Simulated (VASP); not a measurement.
# NbZn3 (Pm-3m) in VASP: a series of runs

Runs on NbZn3. Level: r2SCAN. Tasks: single point.

Program: VASP 6.6.1. These are calculated values, not measurements. Logs are shortened: lines on timing, memory, paths and dates and some standing lists are left out, and cuts for length are marked.

## Step 1: The cell of the first run

The structure is cubic, space group Pm-3m (No. 221). The conventional cell has a = 3.928 Å, b = 3.928 Å, c = 3.928 Å, α = 90.00°, β = 90.00°, γ = 90.00°. Within 3.7 Å of Nb (site symmetry m-3m) lie 12 Zn at 2.78 Å. Zn (site symmetry 4/mmm) has 4 Nb at 2.78 Å and 8 Zn at 2.78 Å within 3.7 Å.

## Step 2: Single point, r2SCAN

File POSCAR:

```
NbZn3
1.0
    3.9284553100      0.0000000000      0.0000000000
    0.0000000000      3.9284553100      0.0000000000
    0.0000000000      0.0000000000      3.9284553100
Nb Zn
1 3
Direct
    0.0000000000      0.0000000000      0.0000000000
    0.0000000000      0.5000000000      0.5000000000
    0.5000000000      0.0000000000      0.5000000000
    0.5000000000      0.5000000000      0.0000000000
```

File INCAR.step1:

```
PREC     = Accurate       # precision mode
ENCUT    = 520            # plane-wave cutoff, eV
ISMEAR   = -1             # smearing method
SIGMA    = 0.1            # smearing width, eV
LREAL    = F              # projectors in reciprocal space
LASPH    = T              # aspherical terms in the spheres
NELM     = 60             # most SCF steps
NBANDS   = 32             # bands
GGA      = PE             # functional
ALGO     = Normal         # electronic algorithm
EDIFF    = 1E-4           # SCF threshold, eV
LWAVE    = T              # write WAVECAR
LCHARG   = F              # write CHGCAR
```

File INCAR.step2:

```
PREC     = Accurate       # precision mode
ENCUT    = 520            # plane-wave cutoff, eV
EDIFF    = 1E-6           # SCF threshold, eV
ISMEAR   = -1             # smearing method
SIGMA    = 0.1            # smearing width, eV
LREAL    = F              # projectors in reciprocal space
LASPH    = T              # aspherical terms in the spheres
NELM     = 60             # most SCF steps
ALGO     = Normal         # electronic algorithm
ISIF     = 2              # what is computed and relaxed
LWAVE    = F              # write WAVECAR
LCHARG   = F              # write CHGCAR
METAGGA  = R2SCAN         # meta-GGA
LMIXTAU  = T            
NBANDS   = 32             # bands
ISTART   = 1
```

File KPOINTS:

```
regular mesh
0
Gamma
  9 9 9
```

Potentials or basis: VASP PAW PBE potentials, release 64 (Nb_sv, Zn).

On the command line:

```sh
> cat potpaw_PBE.64/Nb_sv/POTCAR potpaw_PBE.64/Zn/POTCAR > POTCAR
> cp INCAR.step1 INCAR
> mpirun -np 1 vasp_std > vasp.out
> cp INCAR.step2 INCAR
> mpirun -np 1 vasp_std > vasp.out
```

OUTCAR:

```text
PREC = Accurate
   ENCUT = 520
   EDIFF = 1E-6
   ISMEAR = -1
   LREAL = F
   LASPH = T
   NELM = 60
   ISIF = 2
   METAGGA = R2SCAN
   ISTART = 1

 ion  position               nearest neighbor table
   1  0.000  0.000  0.000-   2 2.78   3 2.78   4 2.78   2 2.78   3 2.78   2 2.78   4 2.78   2 2.78
                             3 2.78   4 2.78   3 2.78   4 2.78
   2  0.000  0.500  0.500-   1 2.78   3 2.78   4 2.78   1 2.78   4 2.78   1 2.78   3 2.78   1 2.78
                             3 2.78   4 2.78   4 2.78   3 2.78
   3  0.500  0.000  0.500-   1 2.78   2 2.78   4 2.78   1 2.78   4 2.78   2 2.78   4 2.78   4 2.78
                             1 2.78   2 2.78   1 2.78   2 2.78
   4  0.500  0.500  0.000-   1 2.78   2 2.78   3 2.78   2 2.78   3 2.78   1 2.78   3 2.78   3 2.78
                             1 2.78   2 2.78   2 2.78   1 2.78

  LATTYP: Found a simple cubic cell.
 ALAT       =     3.9284553100

  Lattice vectors:

 A1 = (   3.9284553100,   0.0000000000,   0.0000000000)
 A2 = (   0.0000000000,   3.9284553100,   0.0000000000)
 A3 = (   0.0000000000,   0.0000000000,   3.9284553100)

Analysis of symmetry for initial positions (statically):
=====================================================================
 Subroutine PRICEL returns:
 Original cell was already a primitive cell.

 Routine SETGRP: Setting up the symmetry group for a
 simple cubic supercell.

 Subroutine GETGRP returns: Found 48 space group operations
 (whereof 48 operations were pure point group operations)
 out of a pool of 48 trial point group operations.

The static configuration has the point symmetry O_h .

Analysis of symmetry for dynamics (positions and initial velocities):
=====================================================================
 Subroutine PRICEL returns:
 Original cell was already a primitive cell.

 Routine SETGRP: Setting up the symmetry group for a
 simple cubic supercell.

 Subroutine GETGRP returns: Found 48 space group operations
 (whereof 48 operations were pure point group operations)
 out of a pool of 48 trial point group operations.

The dynamic configuration has the point symmetry O_h .

 Subroutine INISYM returns: Found 48 space group operations
 (whereof 48 operations are pure point group operations),
 and found     1 'primitive' translations

----------------------------------------------------------------------------------------

                                     Primitive cell

  volume of cell :      60.6269

  direct lattice vectors                    reciprocal lattice vectors
     3.928455310  0.000000000  0.000000000     0.254552978  0.000000000  0.000000000
     0.000000000  3.928455310  0.000000000     0.000000000  0.254552978  0.000000000
     0.000000000  0.000000000  3.928455310     0.000000000  0.000000000  0.254552978

  length of vectors
     3.928455310  3.928455310  3.928455310     0.254552978  0.254552978  0.254552978

  position of ions in fractional coordinates (direct lattice)
     0.000000000  0.000000000  0.000000000
     0.000000000  0.500000000  0.500000000
     0.500000000  0.000000000  0.500000000
     0.500000000  0.500000000  0.000000000

  ion indices of the primitive-cell ions
   primitive index   ion index
                 1           1
                 2           2
                 3           3
                 4           4

----------------------------------------------------------------------------------------

 KPOINTS: regular mesh

Automatic generation of k-mesh.
 Grid dimensions read from file:
 generate k-points for:    9    9    9

 Generating k-lattice:

  Cartesian coordinates                     Fractional coordinates (reciprocal lattice)
     0.028283664  0.000000000  0.000000000     0.111111111  0.000000000  0.000000000
     0.000000000  0.028283664  0.000000000     0.000000000  0.111111111  0.000000000
     0.000000000  0.000000000  0.028283664     0.000000000  0.000000000  0.111111111

  Length of vectors
     0.028283664  0.028283664  0.028283664

  Shift w.r.t. Gamma in fractional coordinates (k-lattice)
     0.000000000  0.000000000  0.000000000

 Subroutine IBZKPT returns following result:
 ===========================================

 Found     35 irreducible k-points:

 Following reciprocal coordinates:
            Coordinates               Weight
  0.000000  0.000000  0.000000      1.000000
  0.111111  0.000000  0.000000      6.000000
  0.222222  0.000000  0.000000      6.000000
  0.333333  0.000000  0.000000      6.000000
  0.444444  0.000000  0.000000      6.000000
  0.111111  0.111111  0.000000     12.000000
[... 16 lines left out ...]
  0.333333  0.333333  0.111111     24.000000
  0.444444  0.333333  0.111111     48.000000
 [... further k-points ...]
   k-points           NKPTS =     35   k-points in BZ     NKDIM =     35   number of bands    NBANDS=     32
   number of dos      NEDOS =    301   number of ions     NIONS =      4
   total plane-waves  NPLWV =  27000
[... 49 lines left out ...]
 maximum number of plane-waves:      1651
 NGX is ok and might be reduce to    30
   NGX = 15   NGY = 15   NGZ = 15

 number of electron      48.9999975 magnetization

 Free energy of the ion-electron system (eV)
  ---------------------------------------------------
  ext. energy  EPLUGINS =         0.00000000
  ---------------------------------------------------
  free energy    TOTEN  =       -52.35532904 eV

  energy without entropy =      -52.31263916  energy(sigma->0) =      -52.33398410

 E-fermi :   5.2191     XC(G=0): -13.2196

 val. band max:        5.1692327163   @ k =   0.4444   0.3333   0.0000
 cond. band min:       5.2487560571   @ k =   0.3333   0.3333   0.0000
 fundamental gap:      0.0795233409
 Fermi energy:         5.2191186668

 k-point     1 :       0.0000    0.0000    0.0000
  band No.  band energies     occupation
      1     -51.2642      2.00000
      2     -26.6199      2.00000
      3     -26.6199      2.00000
      4     -26.6199      2.00000
      5      -4.4227      2.00000
      6      -2.6284      2.00000
[... 24 lines left out ...]
     31      12.3906      0.00000
     32      13.7348      0.00000

 k-point     2 :       0.1111    0.0000    0.0000
  band No.  band energies     occupation
      1     -51.2639      2.00000
      2     -26.6264      2.00000
      3     -26.6196      2.00000
      4     -26.6196      2.00000
      5      -4.2809      2.00000
      6      -2.5992      2.00000
[... 24 lines left out ...]
     31      12.8503      0.00000
     32      13.8572      0.00000

 k-point     3 :       0.2222    0.0000    0.0000
  band No.  band energies     occupation
      1     -51.2632      2.00000
      2     -26.6430      2.00000
      3     -26.6190      2.00000
      4     -26.6190      2.00000
      5      -3.8680      2.00000
      6      -2.5188      2.00000
[... 24 lines left out ...]
     31      13.7788      0.00000
     32      13.7788      0.00000

 k-point     4 :       0.3333    0.0000    0.0000
  band No.  band energies     occupation
      1     -51.2624      2.00000
      2     -26.6617      2.00000
      3     -26.6183      2.00000
      4     -26.6183      2.00000
      5      -3.2416      2.00000
      6      -2.4112      2.00000
[... 24 lines left out ...]
     31      12.9229      0.00000
     32      12.9229      0.00000

 k-point     5 :       0.4444    0.0000    0.0000
  band No.  band energies     occupation
      1     -51.2619      2.00000
      2     -26.6739      2.00000
      3     -26.6178      2.00000
      4     -26.6178      2.00000
      5      -2.6768      2.00000
      6      -2.3574      2.00000
[... 584 lines left out ...]
     31      13.1428      0.00000
     32      13.6177      0.00000

 k-point    22 :       0.4444    0.2222    0.1111
  band No.  band energies     occupation
      1     -51.2608      2.00000
      2     -26.6697      2.00000
      3     -26.6380      2.00000
      4     -26.6224      2.00000
      5      -2.4894      2.00000
      6      -2.2621      2.00000
[... 24 lines left out ...]
     31      12.5864      0.00000
     32      14.2501      0.00000

 k-point    23 :       0.3333    0.3333    0.1111
  band No.  band energies     occupation
      1     -51.2606      2.00000
      2     -26.6572      2.00000
      3     -26.6549      2.00000
      4     -26.6221      2.00000
      5      -2.5535      2.00000
      6      -2.2890      2.00000
[... 24 lines left out ...]
     31      12.4620      0.00000
     32      12.8165      0.00000

 k-point    24 :       0.4444    0.3333    0.1111
  band No.  band energies     occupation
      1     -51.2602      2.00000
      2     -26.6671      2.00000
      3     -26.6546      2.00000
      4     -26.6215      2.00000
      5      -2.4129      2.00000
      6      -2.2654      2.00000
[... 24 lines left out ...]
     31      12.2873      0.00000
     32      13.8319      0.00000

 [... further k-points ...]

------------------------ aborting loop because EDIFF is reached ----------------------------------------

  FORCE on cell =-STRESS in cart. coord.  units (eV):
  Direction    XX          YY          ZZ          XY          YZ          ZX
  --------------------------------------------------------------------------------------
  -------------------------------------------------------------------------------------
  Total       -0.9085339     -0.9085339     -0.9085339     -0.0000000      0.0000000      0.0000000
  in kB      -24.0096752    -24.0096752    -24.0096752     -0.0000000      0.0000000      0.0000000
  external PRESSURE =     -24.0096752 kB  Pullay stress =       0.0000000 kB

 VOLUME and BASIS-vectors are now :
 -----------------------------------------------------------------------------
  energy-cutoff  :      520.00
  volume of cell :       60.63
      direct lattice vectors                 reciprocal lattice vectors
     3.928455310  0.000000000  0.000000000     0.254552978  0.000000000  0.000000000
     0.000000000  3.928455310  0.000000000     0.000000000  0.254552978  0.000000000
     0.000000000  0.000000000  3.928455310     0.000000000  0.000000000  0.254552978

 POSITION                                       TOTAL-FORCE (eV/Angst)
 -----------------------------------------------------------------------------------
      0.00000      0.00000      0.00000         0.000000      0.000000      0.000000
      0.00000      1.96423      1.96423         0.000000      0.000000      0.000000
      1.96423      0.00000      1.96423         0.000000      0.000000      0.000000
      1.96423      1.96423      0.00000         0.000000      0.000000      0.000000
 -----------------------------------------------------------------------------------
    total drift:                                0.000000      0.000000     -0.000000

  FREE ENERGIE OF THE ION-ELECTRON SYSTEM (eV)
  ---------------------------------------------------
  free  energy   TOTEN  =       -52.3553290364 eV

  energy  without entropy=      -52.3126391620  energy(sigma->0) =      -52.33398410
```

Wall time 1.7 min (1 thread of Intel Xeon 6975P-C (Granite Rapids), shared host); peak memory 0.2 GiB.

What came out:

```
Free energy            : -52.3553 eV
Pressure               : -2.4 GPa
Band gap on the k mesh : zero (an odd number of electrons rules out a gap without spin polarisation)
```

Levels at points of the mesh, in eV from the Fermi level:
| k point | band 21 | band 22 | band 23 | band 24 | band 25 | band 26 | band 27 | band 28 |
| --- | --- | --- | --- | --- | --- | --- | --- | --- |
| (0.00, 0.00, 0.00) | -1.38 | -1.38 | 0.40 | 0.40 | 0.40 | 1.53 | 1.53 | 1.53 |

Caveat: the PAW data sets were made with another functional, which shifts forces and pressure a little.

## Step 3: Single point, r2SCAN

This run uses another cell than the first one, of 15.45 Å³/atom.

File POSCAR:

```
NbZn3
1.0
    3.9539654700      0.0000000000      0.0000000000
    0.0000000000      3.9539654700      0.0000000000
    0.0000000000      0.0000000000      3.9539654700
Nb Zn
1 3
Direct
    0.0000000000      0.0000000000      0.0000000000
    0.0000000000      0.5000000000      0.5000000000
    0.5000000000      0.0000000000      0.5000000000
    0.5000000000      0.5000000000      0.0000000000
```

File INCAR.step1:

```
SYSTEM = NbZn3
  PREC = Accurate
  ENCUT = 520
  ISMEAR = -1
  SIGMA = 0.1
  LREAL = .False.
  LASPH = .True.
  NELM = 100
  NBANDS = 32
  GGA = PE
  ALGO = Normal
  EDIFF = 1E-4
  LWAVE = .True.
  LCHARG = .False.
```

File INCAR.step2:

```
SYSTEM = NbZn3
  PREC = Accurate
  ENCUT = 520
  EDIFF = 1E-7
  ISMEAR = -1
  SIGMA = 0.1
  LREAL = .False.
  LASPH = .True.
  NELM = 100
  ALGO = Normal
  ISIF = 2
  LWAVE = .False.
  LCHARG = .False.
  METAGGA = R2SCAN
  LMIXTAU = .True.
  NBANDS = 32
  ISTART = 1
```

File KPOINTS:

```
regular mesh
0
Gamma
  9 9 9
  0 0 0
```

Potentials or basis: VASP PAW PBE potentials, release 64 (Nb_sv, Zn).

On the command line:

```sh
> cat potpaw_PBE.64/Nb_sv/POTCAR potpaw_PBE.64/Zn/POTCAR > POTCAR
> cp INCAR.step1 INCAR
> mpirun -np 1 vasp_std > vasp.out
> cp INCAR.step2 INCAR
> mpirun -np 1 vasp_std > vasp.out
```

It took 1.8 min on 1 thread of Intel Xeon 6975P-C (Granite Rapids), shared host; peak memory 0.21 GiB.

It converged, with:

```
Free energy            : -52.3280 eV
Pressure               : -4.7 GPa
Band gap on the k mesh : zero (an odd number of electrons rules out a gap without spin polarisation)
```

Levels at points of the mesh, in eV from the Fermi level:
| k point | band 21 | band 22 | band 23 | band 24 | band 25 | band 26 | band 27 | band 28 |
| --- | --- | --- | --- | --- | --- | --- | --- | --- |
| (0.00, 0.00, 0.00) | -1.37 | -1.37 | 0.40 | 0.40 | 0.40 | 1.49 | 1.49 | 1.49 |

Caveat: the cell stands under tension; the PAW data sets were made with another functional, which shifts forces and pressure a little.

## Step 4: Single point, r2SCAN

This run uses another cell than the first one, of 15.75 Å³/atom.

File POSCAR:

```
NbZn3
1.0
    3.9791506500      0.0000000000      0.0000000000
    0.0000000000      3.9791506500      0.0000000000
    0.0000000000      0.0000000000      3.9791506500
Nb Zn
1 3
Direct
    0.0000000000      0.0000000000      0.0000000000
    0.0000000000      0.5000000000      0.5000000000
    0.5000000000      0.0000000000      0.5000000000
    0.5000000000      0.5000000000      0.0000000000
```

File INCAR.step1:

```
SYSTEM = NbZn3
PREC     = Accurate       ! precision mode
ENCUT    = 520            ! plane-wave cutoff, eV
ISMEAR   = -1             ! smearing method
SIGMA    = 0.1            ! smearing width, eV
LREAL    = .False.        ! projectors in reciprocal space
LASPH    = .True.         ! aspherical terms in the spheres
NELM     = 80             ! most SCF steps
NBANDS   = 32             ! bands
GGA      = PE             ! functional
ALGO     = Normal         ! electronic algorithm
EDIFF    = 1E-4           ! SCF threshold, eV
LWAVE    = .True.         ! write WAVECAR
LCHARG   = .False.        ! write CHGCAR
```

File INCAR.step2:

```
SYSTEM = NbZn3
PREC     = Accurate       ! precision mode
ENCUT    = 520            ! plane-wave cutoff, eV
EDIFF    = 1E-6           ! SCF threshold, eV
ISMEAR   = -1             ! smearing method
SIGMA    = 0.1            ! smearing width, eV
LREAL    = .False.        ! projectors in reciprocal space
LASPH    = .True.         ! aspherical terms in the spheres
NELM     = 80             ! most SCF steps
ALGO     = Normal         ! electronic algorithm
ISIF     = 2              ! what is computed and relaxed
LWAVE    = .False.        ! write WAVECAR
LCHARG   = .False.        ! write CHGCAR
METAGGA  = R2SCAN         ! meta-GGA
LMIXTAU  = .True.       
NBANDS   = 32             ! bands
ISTART   = 1
```

KPOINTS is that of step 3.

On the command line:

```sh
> cat potpaw_PBE.64/Nb_sv/POTCAR potpaw_PBE.64/Zn/POTCAR > POTCAR
> cp INCAR.step1 INCAR
> mpirun -np 1 vasp_std > vasp.out
> cp INCAR.step2 INCAR
> mpirun -np 1 vasp_std > vasp.out
```

Wall time 1.9 min (1 thread of Intel Xeon 6975P-C (Granite Rapids), shared host); peak memory 0.2 GiB.

Results (log left out):

```yaml
Free_energy: -52.2845 eV
Pressure: -6.8 GPa
Band_gap_on_the_k_mesh: zero (an odd number of electrons rules out a gap without spin polarisation)
```

Levels at points of the mesh, in eV from the Fermi level:
| k point | band 20 | band 21 | band 22 | band 23 | band 24 | band 25 | band 26 | band 27 | band 28 | band 29 |
| --- | --- | --- | --- | --- | --- | --- | --- | --- | --- | --- |
| (0.00, 0.00, 0.00) | -6.45 | -1.37 | -1.37 | 0.40 | 0.40 | 0.40 | 1.45 | 1.45 | 1.45 | 6.06 |

Caveat: the cell stands under tension; the PAW data sets were made with another functional, which shifts forces and pressure a little.

## Step 5: Overview

| cell | gap on the mesh (eV) | pressure (GPa) |
| --- | --- | --- |
| a = 3.928 Å, 4 atoms | none | -2.4 |
| a = 3.954 Å, 4 atoms | none | -4.7 |
| a = 3.979 Å, 4 atoms | none | -6.8 |

Alike in all rows: task single point; level r2SCAN; potentials or basis VASP PAW PBE potentials, release 64 (Nb_sv, Zn); no spin polarisation; k mesh 9 × 9 × 9; cutoff (eV) 520; smearing fermi-dirac 0.1 eV.

Caveats: the PAW data sets were made with another functional, which shifts forces and pressure a little; the cell stands under tension (at least some runs).

Absolute energies hang on the potentials; compare differences alone.
